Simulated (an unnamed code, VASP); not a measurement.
# ZrO2 (Cubic zirconia) in two plane-wave programs, part 3 of 3

Aim: how closely do two programs agree when they are given the same cell, functional and k mesh? The cell is taken from a series of runs on this material, whose earlier steps may have relaxed, scaled, displaced or heated it; both programs get it as it stands.

VASP 6.6.1 and the unnamed code.

So far: Starting point; the unnamed code: zone-centre phonons, PBE; VASP: zone-centre phonons, PBE.

## 3. VASP: zone-centre phonons, PBE (continued)

Level of this step: PBE; plane waves and PAW (O, Zr_sv) (VASP).

Numbers of over 12 decimals in the logs are rounded to 6 here.

From OUTCAR (step 3):

```text
ion  position               nearest neighbor table
   1  0.250  0.250  0.250-   3 2.26   3 2.26   3 2.26   3 2.26
   2  0.750  0.750  0.750-   3 2.26   3 2.26   3 2.26   3 2.26
   3  0.000  0.000  0.000-   2 2.26   2 2.26   2 2.26   1 2.26   2 2.26   1 2.26   1 2.26   1 2.26

  LATTYP: Found a face centered cubic cell.
 ALAT       =     5.2162202628

 Subroutine GETGRP returns: Found 48 space group operations
 (whereof 48 operations were pure point group operations)

The static configuration has the point symmetry O_h .

 Found     29 irreducible k-points:

   k-points           NKPTS =     29   k-points in BZ     NKDIM =     29   number of bands    NBANDS=     18

   dimension x,y,z NGX =    30 NGY =   30 NGZ =   30
   dimension x,y,z NGXF=    60 NGYF=   60 NGZF=   60

   ENCUT  =  600.0 eV  44.10 Ry    6.64 a.u.   7.37  7.37  7.37*2*pi/ulx,y,z

   NELECT =      24.0000    total number of electrons

 k-points in reciprocal lattice and weights: Automatic mesh
   0.00000000  0.00000000  0.00000000       0.002
   0.12500000  0.00000000  0.00000000       0.016
   0.25000000  0.00000000  0.00000000       0.016
   0.37500000  0.00000000  0.00000000       0.016
   0.50000000  0.00000000  0.00000000       0.008
   0.12500000  0.12500000  0.00000000       0.012
   0.25000000  0.12500000  0.00000000       0.047
   0.37500000  0.12500000  0.00000000       0.047
   0.50000000  0.12500000  0.00000000       0.047
[...]
-0.37500000  0.50000000  0.12500000       0.023
  -0.25000000  0.50000000  0.25000000       0.012

 average (electrostatic) potential at core
       1 -67.2951       2 -67.2951       3 -77.0974

  Total       -2.6881546     -2.6881546     -2.6881546      0.0000000      0.0000000     -0.0000000
  in kB     -121.3827721   -121.3827721   -121.3827721      0.0000000      0.0000000     -0.0000000
  external PRESSURE =    -121.3827721 kB  Pullay stress =       0.0000000 kB

  energy-cutoff  :      600.00
  volume of cell :       35.48
      direct lattice vectors                 reciprocal lattice vectors
     0.000000000  2.608110131  2.608110131    -0.191709696  0.191709696  0.191709696
     2.608110131  0.000000000  2.608110131     0.191709696 -0.191709696  0.191709696
     2.608110131  2.608110131  0.000000000     0.191709696  0.191709696 -0.191709696

 POSITION                                       TOTAL-FORCE (eV/Angst)
 -----------------------------------------------------------------------------------
      1.30406      1.30406      1.30406        -0.000000      0.000000      0.000000
      3.91217      3.91217      3.91217         0.000000     -0.000000     -0.000000
      0.00000      0.00000      0.00000         0.000000      0.000000     -0.000000
 -----------------------------------------------------------------------------------
    total drift:                                0.000000     -0.000000      0.000000

 MACROSCOPIC STATIC DIELECTRIC TENSOR (including local field effects in DFT)
 ------------------------------------------------------
           5.917527     0.000000     0.000000
           0.000000     5.917527     0.000000
           0.000000     0.000000     5.917527
 ------------------------------------------------------

 PIEZOELECTRIC TENSOR (including local field effects)  for field in x, y, z        (C/m^2)
          XX          YY          ZZ          XY          YZ          ZX
  --------------------------------------------------------------------------------
  x     0.00000     0.00000     0.00000     0.00000     0.00000     0.00000
  y     0.00000     0.00000     0.00000     0.00000     0.00000     0.00000
  z     0.00000     0.00000     0.00000     0.00000     0.00000     0.00000

 BORN EFFECTIVE CHARGES (including local field effects) (in |e|, cummulative output)
 ---------------------------------------------------------------------------------
 ion    1
    1    -2.87321     0.00000     0.00000
    2     0.00000    -2.87321     0.00000
    3    -0.00000     0.00000    -2.87321
 ion    2
    1    -2.87321     0.00000     0.00000
    2     0.00000    -2.87321     0.00000
    3    -0.00000     0.00000    -2.87321
 ion    3
    1     5.74641     0.00000     0.00000
    2    -0.00000     5.74641     0.00000
    3     0.00000     0.00000     5.74641

 Eigenvectors and eigenvalues of the dynamical matrix
 ----------------------------------------------------

   1 f  =   15.087042 THz    94.794682 2PiTHz  503.249559 cm-1    62.394965 meV
             X         Y         Z           dx          dy          dz
      1.304055  1.304055  1.304055     0.706832   -0.019590    0.002208
      3.912165  3.912165  3.912165    -0.706832    0.019590   -0.002208
      0.000000  0.000000  0.000000     0.000000    0.000000    0.000000

   2 f  =   15.087042 THz    94.794682 2PiTHz  503.249559 cm-1    62.394965 meV
             X         Y         Z           dx          dy          dz
      1.304055  1.304055  1.304055     0.018214    0.618619   -0.342021
      3.912165  3.912165  3.912165    -0.018214   -0.618619    0.342021
      0.000000  0.000000  0.000000     0.000000   -0.000000    0.000000

   3 f  =   15.087042 THz    94.794682 2PiTHz  503.249559 cm-1    62.394965 meV
             X         Y         Z           dx          dy          dz
      1.304055  1.304055  1.304055     0.007544    0.341945    0.618883
      3.912165  3.912165  3.912165    -0.007544   -0.341945   -0.618883
      0.000000  0.000000  0.000000    -0.000000    0.000000    0.000000

   4 f  =    4.404488 THz    27.674215 2PiTHz  146.917908 cm-1    18.215491 meV
             X         Y         Z           dx          dy          dz
      1.304055  1.304055  1.304055     0.000000   -0.000000   -0.608614
      3.912165  3.912165  3.912165     0.000000   -0.000000   -0.608614
      0.000000  0.000000  0.000000     0.000000   -0.000000    0.509095

   5 f  =    4.404488 THz    27.674215 2PiTHz  146.917908 cm-1    18.215491 meV
             X         Y         Z           dx          dy          dz
      1.304055  1.304055  1.304055     0.122058    0.596249   -0.000000
      3.912165  3.912165  3.912165     0.122058    0.596249   -0.000000
      0.000000  0.000000  0.000000    -0.102099   -0.498752    0.000000

   6 f  =    4.404488 THz    27.674215 2PiTHz  146.917908 cm-1    18.215491 meV
             X         Y         Z           dx          dy          dz
      1.304055  1.304055  1.304055     0.596249   -0.122058   -0.000000
      3.912165  3.912165  3.912165     0.596249   -0.122058    0.000000
      0.000000  0.000000  0.000000    -0.498752    0.102099    0.000000

   7 f/i=    0.002572 THz     0.016163 2PiTHz    0.085809 cm-1     0.010639 meV
             X         Y         Z           dx          dy          dz
      1.304055  1.304055  1.304055     0.005652   -0.100133   -0.345731
      3.912165  3.912165  3.912165     0.005652   -0.100133   -0.345731
      0.000000  0.000000  0.000000     0.013514   -0.239416   -0.826632

   8 f/i=    0.002572 THz     0.016163 2PiTHz    0.085809 cm-1     0.010639 meV
             X         Y         Z           dx          dy          dz
      1.304055  1.304055  1.304055    -0.019484    0.345182   -0.100293
      3.912165  3.912165  3.912165    -0.019484    0.345182   -0.100293
      0.000000  0.000000  0.000000    -0.046585    0.825318   -0.239797

   9 f/i=    0.002572 THz     0.016163 2PiTHz    0.085809 cm-1     0.010639 meV
             X         Y         Z           dx          dy          dz
      1.304055  1.304055  1.304055    -0.359412   -0.020287   -0.000000
      3.912165  3.912165  3.912165    -0.359412   -0.020287    0.000000
      0.000000  0.000000  0.000000    -0.859343   -0.048505    0.000000

 MACROSCOPIC STATIC DIELECTRIC TENSOR IONIC CONTRIBUTION
 ------------------------------------------------------
          89.653926     0.000000    -0.000000
           0.000000    89.653926     0.000000
          -0.000000     0.000000    89.653926
 ------------------------------------------------------

 ELASTIC MODULI CONTR FROM IONIC RELAXATION (kBar)
 Direction    XX          YY          ZZ          XY          YZ          ZX
 --------------------------------------------------------------------------------
 XX          -0.0000      0.0000      0.0000      0.0000     -0.0000      0.0000
 YY           0.0000     -0.0000     -0.0000      0.0000      0.0000      0.0000
 ZZ           0.0000     -0.0000     -0.0000      0.0000      0.0000      0.0000
 XY           0.0000      0.0000      0.0000    -72.9007      0.0000      0.0000
 YZ          -0.0000      0.0000      0.0000      0.0000    -72.9007     -0.0000
 ZX           0.0000      0.0000      0.0000      0.0000      0.0000    -72.9007
 --------------------------------------------------------------------------------

 PIEZOELECTRIC TENSOR IONIC CONTR  for field in x, y, z        (C/m^2)
          XX          YY          ZZ          XY          YZ          ZX
  --------------------------------------------------------------------------------
  x    -0.00000     0.00000    -0.00000     0.00000    -0.00000    -0.00000
  y    -0.00000    -0.00000     0.00000    -0.00000    -0.00000     0.00000
  z    -0.00000    -0.00000    -0.00000     0.00000    -0.00000    -0.00000
```

Energies printed during the response cycles are not total energies of the cell.

## 4. Differences

Known differences besides the potentials themselves: fixed occupations in the unnamed code, narrow Gaussian smearing in VASP; the cutoff is 420 eV in the unnamed code and 600 eV in VASP. Total energies have different zeros and are not compared.

Compared:

```csv
quantity,unnamed code,VASP,difference
ε∞ xx,5.92,5.92,-0.03 %
ε∞ yy,5.92,5.92,-0.03 %
ε∞ zz,5.92,5.92,-0.03 %
Born charge of O1 (mean of the diagonal) (e),-2.87,-2.87,0.00
Born charge of Zr3 (mean of the diagonal) (e),5.75,5.75,0.00
optical mode 1 to 3 (cm⁻¹),141.3,146.9,-3.84 %
optical mode 4 to 6 (cm⁻¹),501.8,503.2,-0.30 %
```

Modes are paired by rising frequency, not by their patterns, so a pair may set unlike modes beside each other; they are those without the splitting of longitudinal modes.

## 5. What came out

* r.m.s. difference of the optical zone-centre modes, each program's sorted by frequency (zone-centre phonons, PBE): 4.1 cm⁻¹
* difference in optical mode 1 to 3 (zone-centre phonons, PBE): -3.8 %

What this shows: The r.m.s. difference of the optical zone-centre modes, each program's sorted by frequency is 4.1 cm⁻¹ (zone-centre phonons, PBE). Among the rows given in per cent, the largest difference of the zone-centre phonons, PBE pair is in optical mode 1 to 3, -3.8 %. Such differences can come from data sets, numerical settings and the points named under the comparisons, not from the functional's error against experiment.

Wall times of the underlying runs (PBE, ZrO2, 3 atoms, k-mesh 8×8×8), on shared hosts:

| program | run | cutoff | hardware | wall time |
| --- | --- | --- | --- | --- |
| VASP | DFPT phonons and dielectric response | 600 eV | 2 MPI ranks of Intel Xeon Platinum 8559C (Emerald Rapids) | not given |
| unnamed code | DFPT phonons | 420 eV | 4 threads of Intel Xeon Platinum 8581C at 2.30GHz (Emerald Rapids) | 4.4 s |

[Lines on the potential files, build, host, timing and source positions are cut from VASP's logs without a mark.]

[Logs are printed without paths, hosts, clocks, repeated set-up lines and the standing remarks that a program may print on its own settings, such as how far it seeks lower states.]

[Hosts, paths, dates, database ids (printed as entryN), source tags and the programs' standing remarks are cut or masked in the printed files.]

[VASP runs that did not converge can be left out without a line of their own.]
